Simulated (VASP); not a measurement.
## CeO2: structure and properties in VASP

What structure and properties does PBE + U give CeO2, and how near are they to the measured ones? The steps: full relaxation (PBE + U), second relaxation, density, ELF and potential (PBE + U), band structure (PBE + U), density of states (PBE + U), vibrations at Γ (PBE + U), volume scan with PBE + U, fit for PBE + U, optical spectrum (PBE + U), independent-particle dielectric function (PBE + U), core-level energies (PBE + U) and bands along the symmetry lines (PBE + U + SOC). The start is a cell from a database of measured crystal structures.

Main program and level: VASP 6.6.1; PBE, DFT+U (Ce f 5 eV), spin-polarised from a ferromagnetic start (one magnetic atom a cell); plane waves and PAW (Ce, O), in the first sound run; inputs show where later runs differ.

Experimental background.

“New synchrotron powder diffraction facility for long-duration experiments” (2017, pmc:5294393) reports for CeO2, cubic fluorite, by synchrotron X-ray powder diffraction, refinement (NIST standard powder, 100 micrometre thin sample, 25 keV beam): lattice constant a (cubic a, average of weekly measurements over 17 weeks) 5.41168 ± 2e-05 Å [Average of repeated refinements on a certified reference powder (certified a = 5.41165 …].

“Atomistic and experimental study on thermal conductivity of bulk and porous cerium dioxide” (2019, pmc:6474893) quotes from earlier work for CeO2, fluorite (bulk crystal, 300 K): bulk modulus (bulk modulus, quoted experiment) 204 GPa.

For CeO2, fluorite (strain-free reference powder, 300 K), “Probing individual layers in functional oxide multilayers by wavelength-dependent Raman scattering” (2012, arxiv:1205.3334) gives, by Raman scattering: Raman mode (F2g) about 465 cm⁻¹.

### Step 1. Set-up

Before any relaxation, the start is as follows. It takes space group Fm-3m (No. 225, cubic). The conventional cell has a = 5.407 Å, b = 5.407 Å, c = 5.407 Å, α = 90.00°, β = 90.00°, γ = 90.00°. Ce has 8 O at 2.34 Å nearest. Nearest to O lie 4 Ce at 2.34 Å. Farther neighbours and most contacts between anions are not listed.

Coordinates:

```xyz
3
Lattice="0.0000 2.7037 2.7037 2.7037 0.0000 2.7037 2.7037 2.7037 0.0000" Properties=species:S:1:pos:R:3 pbc="T T T"
Ce    0.0000    0.0000    0.0000
O     1.3518    1.3518    1.3518
O     4.0555    4.0555    4.0555
```

### Step 2. Full relaxation (PBE + U)

Properties are meant for the cell that this level of theory prefers, so cell and atoms are relaxed first (ISIF = 3) until forces and stress are small; EDIFFG sets the threshold. PBE, the usual starting point, adds the gradient of the density. A Hubbard U penalises fractional filling of the localised shell, which semilocal functionals favour.

The input, INCAR:

```
SYSTEM = CeO2
PREC = Accurate
ENCUT = 520
EDIFF = 1E-06
NELM = 100
ISMEAR = 0
SIGMA = 0.05
LREAL = .FALSE.
ALGO = Normal
GGA = PE
NBANDS = 19
ISPIN = 2
MAGMOM = 1 0 0
LDAU = .TRUE.
LDAUTYPE = 2
LDAUL = 3 -1
LDAUU = 5 0
LDAUJ = 0 0
LDAUPRINT = 1
LASPH = .TRUE.
LMAXMIX = 6
LORBIT = 11
LWAVE = .FALSE.
LCHARG = .FALSE.
KPAR = 2
IBRION = 2
NSW = 60
ISIF = 3
EDIFFG = -0.01
```

The input, POSCAR:

```
CeO2
1.0
    0.0000000000      2.7036500000      2.7036500000
    2.7036500000      0.0000000000      2.7036500000
    2.7036500000      2.7036500000      0.0000000000
Ce O
1 2
Direct
    0.0000000000      0.0000000000      0.0000000000
    0.2500000000      0.2500000000      0.2500000000
    0.7500000000      0.7500000000      0.7500000000
```

The input, KPOINTS:

```
Automatic mesh
0
Gamma
6 6 6
0 0 0
```

The projector-augmented-wave data sets are Ce and O (PBE family, release 64).

On the command line:

```sh
$ mpirun -np 2 vasp_std
```

The log of the run:

```text
[banner, memory and clock lines left out]
running    2 mpi-ranks, on    1 nodes
 distrk:  each k-point on    1 cores,    2 groups
 distr:  one band on    1 cores,    1 groups

 POSCAR found type information on POSCAR CeO
 POSCAR found :  2 types and       3 ions
 LDA part: xc-table for (Slater+PW92), standard interpolation
 POSCAR, INCAR and KPOINTS ok, starting setup
 FFT: planning ... GRIDC
 FFT: planning ... GRID_SOFT
 FFT: planning ... GRID
 WAVECAR not read
 entering main loop
       N       E                     dE             d eps       ncg     rms          rms(c)
DAV:   1     0.252789261542E+03    0.25279E+03   -0.10912E+04  1232   0.162E+03
DAV:   2     0.132022173262E+02   -0.23959E+03   -0.21133E+03  1560   0.300E+02
DAV:   3    -0.293809782829E+02   -0.42583E+02   -0.37509E+02  1498   0.145E+02
DAV:   4    -0.308503964564E+02   -0.14694E+01   -0.14682E+01  1716   0.285E+01
DAV:   5    -0.309493169893E+02   -0.98921E-01   -0.98881E-01  2044   0.586E+00    0.270E+01
DAV:   6    -0.245955154778E+02    0.63538E+01   -0.50501E+01  1896   0.475E+01    0.101E+01
DAV:   7    -0.245638606108E+02    0.31655E-01   -0.87745E+00  1747   0.389E+01    0.132E+01
DAV:   8    -0.242825784998E+02    0.28128E+00   -0.90352E-01  1960   0.977E+00    0.679E+00
DAV:   9    -0.243963443744E+02   -0.11377E+00   -0.11649E+00  1740   0.129E+01    0.502E+00
DAV:  10    -0.242838562438E+02    0.11249E+00   -0.20353E-01  1838   0.561E+00    0.239E+00
DAV:  11    -0.242838066692E+02    0.49575E-04   -0.14024E-02  1683   0.774E-01    0.232E+00
DAV:  12    -0.242549455316E+02    0.28861E-01   -0.71712E-02  1520   0.396E+00    0.224E-01
DAV:  13    -0.242559206804E+02   -0.97515E-03   -0.10509E-02  1980   0.691E-01    0.207E-01
DAV:  14    -0.242557576645E+02    0.16302E-03   -0.44870E-04  1902   0.179E-01    0.151E-01
DAV:  15    -0.242560856443E+02   -0.32798E-03   -0.84212E-04  1376   0.374E-01    0.229E-01
DAV:  16    -0.242559163768E+02    0.16927E-03   -0.51107E-04  2062   0.149E-01    0.194E-01
DAV:  17    -0.242556520174E+02    0.26436E-03   -0.25338E-04  1280   0.230E-01    0.893E-02
DAV:  18    -0.242555955555E+02    0.56462E-04   -0.96955E-05  2029   0.113E-01    0.389E-02
DAV:  19    -0.242555878144E+02    0.77412E-05   -0.17607E-05  1823   0.432E-02    0.228E-02
DAV:  20    -0.242555848794E+02    0.29350E-05   -0.60301E-06  1703   0.296E-02    0.815E-03
DAV:  21    -0.242555841481E+02    0.73129E-06   -0.21985E-06  1107   0.198E-02
   1 F= -.24255584E+02 E0= -.24255584E+02  d E =-.242556E+02  mag=     0.0000
 curvature:   0.00 expect dE= 0.000E+00 dE for cont linesearch  0.000E+00
 trial: gam= 0.00000 g(F)=  0.143E-48 g(S)=  0.329E+00 ort = 0.000E+00 (trialstep = 0.100E+01)
 search vector abs. value=  0.329E+00
 bond charge predicted
       N       E                     dE             d eps       ncg     rms          rms(c)
DAV:   1    -0.277241832110E+02   -0.34686E+01   -0.66779E+01  1312   0.691E+01    0.231E+01
DAV:   2    -0.341330386065E+02   -0.64089E+01   -0.76543E+01  1760   0.173E+02    0.161E+01
DAV:   4    -0.242874513756E+02    0.20505E+01   -0.15017E+01  1730   0.269E+01    0.509E+00
DAV:   5    -0.242500301418E+02    0.37421E-01   -0.81418E-01  1706   0.751E+00    0.244E+00
DAV:   6    -0.242069716680E+02    0.43058E-01   -0.30135E-01  1451   0.303E+00    0.204E+00
DAV:   7    -0.249614257438E+02   -0.75445E+00   -0.30352E+00  1445   0.153E+01    0.115E+01
DAV:   8    -0.241972961191E+02    0.76413E+00   -0.24292E+00  1424   0.226E+01    0.702E-01
DAV:   9    -0.242036000841E+02   -0.63040E-02   -0.21607E-01  1402   0.257E+00    0.711E-01
DAV:  10    -0.242029817778E+02    0.61831E-03   -0.21867E-02  1845   0.918E-01    0.483E-01
DAV:  11    -0.242033004593E+02   -0.31868E-03   -0.13122E-03  1766   0.163E-01    0.584E-01
DAV:  12    -0.242029183499E+02    0.38211E-03   -0.54235E-04  1392   0.196E-01    0.404E-01
DAV:  13    -0.242012000259E+02    0.17183E-02   -0.25757E-03  1688   0.503E-01    0.171E-01
DAV:  14    -0.242008112963E+02    0.38873E-03   -0.12102E-03  2030   0.341E-01    0.797E-02
DAV:  15    -0.242008050066E+02    0.62897E-05   -0.16634E-04  1878   0.126E-01    0.867E-02
DAV:  16    -0.242008068822E+02   -0.18756E-05   -0.23364E-05  2114   0.365E-02    0.366E-02
DAV:  17    -0.242008169685E+02   -0.10086E-04   -0.27455E-05  1700   0.510E-02    0.258E-02
DAV:  18    -0.242008117581E+02    0.52104E-05   -0.86305E-06  1532   0.208E-02    0.166E-02
DAV:  19    -0.242008102264E+02    0.15317E-05   -0.31960E-06  1160   0.109E-02    0.100E-02
DAV:  20    -0.242008094843E+02    0.74209E-06   -0.89735E-07   640   0.950E-03
   2 F= -.24200809E+02 E0= -.24200809E+02  d E =0.547747E-01  mag=    -0.0000
[...]
3 F= -.24320807E+02 E0= -.24320807E+02  d E =-.652226E-01  mag=    -0.0000
 curvature:  -0.22 expect dE=-0.698E-04 dE for cont linesearch -0.698E-04
 ZBRENT: interpolating
 opt :   0.4035  next Energy=   -24.320870 (dE=-0.653E-01)
 bond charge predicted
       N       E                     dE             d eps       ncg     rms          rms(c)
DAV:   1    -0.243212463687E+02   -0.44040E-03   -0.10052E-02  1312   0.895E-01    0.251E-01
DAV:   2    -0.243209113459E+02    0.33502E-03   -0.14626E-03  1392   0.464E-01    0.767E-02
DAV:   3    -0.243208627567E+02    0.48589E-04   -0.81297E-04  1720   0.283E-01    0.775E-02
DAV:   4    -0.243208175009E+02    0.45256E-04   -0.14558E-04  1680   0.148E-01    0.805E-03
DAV:   5    -0.243208176130E+02   -0.11215E-06   -0.31012E-05  1904   0.274E-02    0.815E-03
DAV:   6    -0.243208176690E+02   -0.55963E-07   -0.19193E-06   880   0.108E-02
   4 F= -.24320818E+02 E0= -.24320818E+02  d E =-.652335E-01  mag=    -0.0000
 curvature:  -0.20 expect dE=-0.626E-05 dE for cont linesearch -0.626E-05
 trial: gam=-0.00961 g(F)=  0.110E-47 g(S)=  0.310E-04 ort = 0.320E-02 (trialstep = 0.881E+00)
 search vector abs. value=  0.302E-08
 reached required accuracy - stopping structural energy minimisation
```

The job ended after 2 min (2 MPI ranks of AMD EPYC 7R43, shared host; peak memory 0.34 GiB; 3.9 min of CPU time).

The logs omit lines about the potential files and the build; timing stands in the text.

Parts of OUTCAR (step 2):

```text
ion  position               nearest neighbor table
   1  0.000  0.000  0.000-   3 2.34   3 2.34   3 2.34   2 2.34   3 2.34   2 2.34   2 2.34   2 2.34

  LATTYP: Found a face centered cubic cell.
 ALAT       =     5.4073000000

 Subroutine GETGRP returns: Found 48 space group operations
 (whereof 48 operations were pure point group operations)

The static configuration has the point symmetry O_h .

 Found     16 irreducible k-points:

   k-points           NKPTS =     16   k-points in BZ     NKDIM =     16   number of bands    NBANDS=     19

   dimension x,y,z NGX =    28 NGY =   28 NGZ =   28
   dimension x,y,z NGXF=    56 NGYF=   56 NGZF=   56

   ENCUT  =  520.0 eV  38.22 Ry    6.18 a.u.   7.11  7.11  7.11*2*pi/ulx,y,z

   NELECT =      24.0000    total number of electrons

 k-points in reciprocal lattice and weights: Automatic mesh
   0.00000000  0.00000000  0.00000000       0.005
   0.16666667  0.00000000  0.00000000       0.037
   0.33333333  0.00000000  0.00000000       0.037
   0.50000000  0.00000000  0.00000000       0.019
   0.16666667  0.16666667  0.00000000       0.028
   0.33333333  0.16666667  0.00000000       0.111
   0.50000000  0.16666667  0.00000000       0.111
  -0.33333333  0.16666667  0.00000000       0.111
  -0.16666667  0.16666667  0.00000000       0.056
[...]
-0.33333333  0.33333333  0.16666667       0.111
  -0.33333333  0.50000000  0.16666667       0.056

atom =   1  type =  1  l = 3

 onsite density matrix

spin component  1

  0.0387  0.0000  0.0103 -0.0000 -0.0000  0.0000 -0.0000
  0.0000  0.1384 -0.0000 -0.0000  0.0000  0.0000 -0.0000
  0.0103 -0.0000  0.0333  0.0000 -0.0000  0.0000 -0.0000
 -0.0000 -0.0000  0.0000  0.0467  0.0000  0.0000  0.0000
 -0.0000  0.0000 -0.0000  0.0000  0.0333  0.0000 -0.0103
  0.0000  0.0000  0.0000  0.0000  0.0000  0.0253 -0.0000
 -0.0000 -0.0000 -0.0000  0.0000 -0.0103 -0.0000  0.0387

spin component  2

 occupancies and eigenvectors

  o =  0.0253  v =  0.6091  0.0000 -0.7864  0.0000 -0.0813  0.0054 -0.0630  0.0000  0.0000  0.0000  0.0000  0.0000  0.0000  0.0000      0.0000  0.0000  0.0000  0.0000  0.0000  0.0000  0.0000  0.0000  0.0000  0.0000  0.0000  0.0000  0.0000  0.0000
  o =  0.0253  v = -0.0630 -0.0000  0.0813  0.0000 -0.7863  0.0110 -0.6091  0.0000  0.0000  0.0000  0.0000  0.0000  0.0000  0.0000      0.0000  0.0000  0.0000  0.0000  0.0000  0.0000  0.0000  0.0000  0.0000  0.0000  0.0000  0.0000  0.0000  0.0000
  o =  0.0253  v =  0.0026  0.0000 -0.0033  0.0000 -0.0090 -0.9999 -0.0070  0.0000  0.0000  0.0000  0.0000  0.0000  0.0000  0.0000      0.0000  0.0000  0.0000  0.0000  0.0000  0.0000  0.0000  0.0000  0.0000  0.0000  0.0000  0.0000  0.0000  0.0000
  o =  0.0253  v =  0.0000  0.0000  0.0000  0.0000  0.0000  0.0000  0.0000  0.0439  0.0000 -0.0567  0.0000 -0.7884  0.0181 -0.6107      0.0000  0.0000  0.0000  0.0000  0.0000  0.0000  0.0000  0.0000  0.0000  0.0000  0.0000  0.0000  0.0000  0.0000
  o =  0.0253  v =  0.0000  0.0000  0.0000  0.0000  0.0000  0.0000  0.0000  0.6108 -0.0000 -0.7885  0.0000  0.0568  0.0059  0.0440      0.0000  0.0000  0.0000  0.0000  0.0000  0.0000  0.0000  0.0000  0.0000  0.0000  0.0000  0.0000  0.0000  0.0000
  o =  0.0253  v =  0.0000  0.0000  0.0000  0.0000  0.0000  0.0000  0.0000 -0.0044  0.0000  0.0057 -0.0000  0.0139  0.9998  0.0108      0.0000  0.0000  0.0000  0.0000  0.0000  0.0000  0.0000  0.0000  0.0000  0.0000  0.0000  0.0000  0.0000  0.0000
  o =  0.0467  v =  0.0438  0.0000  0.0339  0.0034 -0.6114 -0.0000  0.7893  0.0000  0.0000  0.0000  0.0000  0.0000  0.0000  0.0000      0.0000  0.0000  0.0000  0.0000  0.0000  0.0000  0.0000  0.0000  0.0000  0.0000  0.0000  0.0000  0.0000  0.0000
  o =  0.0467  v =  0.7894 -0.0000  0.6114 -0.0011  0.0339  0.0000 -0.0438  0.0000  0.0000  0.0000  0.0000  0.0000  0.0000  0.0000      0.0000  0.0000  0.0000  0.0000  0.0000  0.0000  0.0000  0.0000  0.0000  0.0000  0.0000  0.0000  0.0000  0.0000
  o =  0.0467  v = -0.0007 -0.0000 -0.0006 -1.0000 -0.0021 -0.0000  0.0027  0.0000  0.0000  0.0000  0.0000  0.0000  0.0000  0.0000      0.0000  0.0000  0.0000  0.0000  0.0000  0.0000  0.0000  0.0000  0.0000  0.0000  0.0000  0.0000  0.0000  0.0000
  o =  0.0467  v =  0.0000  0.0000  0.0000  0.0000  0.0000  0.0000  0.0000  0.7838  0.0000  0.6071 -0.0001 -0.0802  0.0000  0.1036      0.0000  0.0000  0.0000  0.0000  0.0000  0.0000  0.0000  0.0000  0.0000  0.0000  0.0000  0.0000  0.0000  0.0000
  o =  0.0467  v =  0.0000  0.0000  0.0000  0.0000  0.0000  0.0000  0.0000  0.1036 -0.0000  0.0802 -0.0031  0.6071  0.0000 -0.7838      0.0000  0.0000  0.0000  0.0000  0.0000  0.0000  0.0000  0.0000  0.0000  0.0000  0.0000  0.0000  0.0000  0.0000
  o =  0.0467  v =  0.0000  0.0000  0.0000  0.0000  0.0000  0.0000  0.0000  0.0004  0.0000  0.0003  1.0000  0.0018  0.0000 -0.0024      0.0000  0.0000  0.0000  0.0000  0.0000  0.0000  0.0000  0.0000  0.0000  0.0000  0.0000  0.0000  0.0000  0.0000
  o =  0.1384  v =  0.0000  1.0000  0.0000 -0.0000 -0.0000  0.0000 -0.0000  0.0000  0.0000  0.0000  0.0000  0.0000  0.0000  0.0000      0.0000  0.0000  0.0000  0.0000  0.0000  0.0000  0.0000  0.0000  0.0000  0.0000  0.0000  0.0000  0.0000  0.0000
  o =  0.1384  v =  0.0000  0.0000  0.0000  0.0000  0.0000  0.0000  0.0000 -0.0000 -1.0000 -0.0000  0.0000 -0.0000  0.0000  0.0000      0.0000  0.0000  0.0000  0.0000  0.0000  0.0000  0.0000  0.0000  0.0000  0.0000  0.0000  0.0000  0.0000  0.0000

 average (electrostatic) potential at core
       1 -79.2051       2 -68.0403       3 -68.0403

 E-fermi :   5.2846

 spin component 1
 k-point     1 :       0.0000    0.0000    0.0000
  band No.  band energies     occupation
    ...
      8       1.3898      1.00000
      9       1.3898      1.00000
     10       4.7495      1.00000
     11       4.7495      1.00000
     12       4.7495      1.00000
     13       7.5648      0.00000
     14       7.9128      0.00000
     15       7.9128      0.00000
     16       7.9128      0.00000
     17       8.2779      0.00000
    ...

 k-point     2 :       0.1667    0.0000    0.0000
  band No.  band energies     occupation
    ...
      8       1.6262      1.00000
      9       2.0216      1.00000
     10       4.4622      1.00000
     11       4.6084      1.00000
     12       4.6084      1.00000
     13       7.5945      0.00000
     14       7.8744      0.00000
     15       7.8744      0.00000
     16       7.9148      0.00000
     17       8.0906      0.00000
    ...

 k-point     3 :       0.3333    0.0000    0.0000
  band No.  band energies     occupation
    ...
      8       2.0620      1.00000
      9       3.2533      1.00000
     10       4.0671      1.00000
     11       4.4441      1.00000
     12       4.4441      1.00000
     13       7.5877      0.00000
     14       7.7709      0.00000
     15       7.7709      0.00000
     16       7.8566      0.00000
     17       7.9189      0.00000
    ...

 k-point     4 :       0.5000    0.0000    0.0000
  band No.  band energies     occupation
    ...
      8       2.2386      1.00000
      9       3.8712      1.00000
     10       3.9082      1.00000
     11       4.4494      1.00000
     12       4.4494      1.00000
     13       7.4189      0.00000
     14       7.7298      0.00000
     15       7.7298      0.00000
     16       7.9209      0.00000
     17       7.9337      0.00000
    ...

 k-point     5 :       0.1667    0.1667    0.0000
  band No.  band energies     occupation
    ...
      8       1.7933      1.00000
      9       2.1290      1.00000
     10       3.6816      1.00000
     11       4.8989      1.00000
     12       4.8989      1.00000
     13       7.6104      0.00000
     14       7.8328      0.00000
     15       7.9165      0.00000
     16       7.9165      0.00000
     17       7.9975      0.00000
    ...

 k-point     6 :       0.3333    0.1667    0.0000
  band No.  band energies     occupation
    ...
      8       2.2559      1.00000
      9       3.0470      1.00000
     10       3.1969      1.00000
     11       4.8281      1.00000
     12       4.8339      1.00000
     13       7.6792      0.00000
     14       7.7448      0.00000
     15       7.8000      0.00000
     16       7.9036      0.00000
     17       7.9457      0.00000
    ...

  Total        0.0253572      0.0253572      0.0253572      0.0000000      0.0000000     -0.0000000
  in kB        0.9772993      0.9772993      0.9772993      0.0000000      0.0000000     -0.0000000
  external PRESSURE =       0.9772993 kB  Pullay stress =       0.0000000 kB

  energy-cutoff  :      520.00
  volume of cell :       41.57
      direct lattice vectors                 reciprocal lattice vectors
    -0.000000000  2.749485074  2.749485074    -0.181852233  0.181852233  0.181852233
     2.749485074  0.000000000  2.749485074     0.181852233 -0.181852233  0.181852233
     2.749485074  2.749485074  0.000000000     0.181852233  0.181852233 -0.181852233

 POSITION                                       TOTAL-FORCE (eV/Angst)
 -----------------------------------------------------------------------------------
      0.00000      0.00000      0.00000         0.000000      0.000000      0.000000
      1.37474      1.37474      1.37474        -0.000000     -0.000000     -0.000000
      4.12423      4.12423      4.12423         0.000000      0.000000      0.000000
 -----------------------------------------------------------------------------------
    total drift:                                0.000000      0.000000      0.000000

  FREE ENERGIE OF THE ION-ELECTRON SYSTEM (eV)
  ---------------------------------------------------
  free  energy   TOTEN  =       -24.3208176690 eV

  energy  without entropy=      -24.3208176690  energy(sigma->0) =      -24.32081767

 reached required accuracy - stopping structural energy minimisation

 total charge
# of ion       s       p       d       f       tot
--------------------------------------------------
    1        2.009   5.816   0.911   0.699   9.435
    2        1.573   3.446   0.000   0.000   5.018
    3        1.573   3.446   0.000   0.000   5.018
--------------------------------------------------
tot          5.154  12.707   0.911   0.699  19.472

 magnetization (x)
# of ion       s       p       d       f       tot
--------------------------------------------------
    1        0.000   0.000  -0.000   0.000   0.000
    2        0.000   0.000   0.000   0.000   0.000
    3        0.000   0.000   0.000   0.000   0.000
--------------------------------------------------
tot          0.000   0.000  -0.000   0.000   0.000

[... 1 further part left out ...]
```

CONTCAR:

```
CeO2
   1.00000000000000
    -0.0000000000000000    2.7494850744453210    2.7494850744453210
     2.7494850744453210    0.0000000000000000    2.7494850744453210
     2.7494850744453210    2.7494850744453210    0.0000000000000000
  Ce              O
     1     2
Direct
     0.0000000000000000    0.0000000000000000    0.0000000000000000
     0.2500000000000000    0.2500000000000000    0.2500000000000000
     0.7500000000000000    0.7500000000000000    0.7500000000000000
```

The moments of the start collapse, so the state is non-magnetic; other starts or orders were not tried. The gap is read on the k-mesh alone, so it is an upper bound where the band edges lie off the mesh. DFT+U on an f shell has many metastable occupations, and no search among them was made. The run keeps the 48 symmetry operations of its start, so it cannot find a distortion of lower symmetry.

(Continued in part 2 of 11.)

[Lines on the potential files, build, host, timing and source positions are cut from VASP's logs without a mark.]

[Logs are printed without paths, hosts, clocks, repeated set-up lines and the standing remarks that a program may print on its own settings, such as how far it seeks lower states.]

[Hosts, paths, dates, database ids (printed as entryN), source tags and the programs' standing remarks are cut or masked in the printed files.]

[A measured line is paired with the nearest computed mode of its activity, which favours agreement.]

[In band tables of VASP the shares of atoms and orbitals are scaled to a sum of 1 inside the atoms' spheres.]
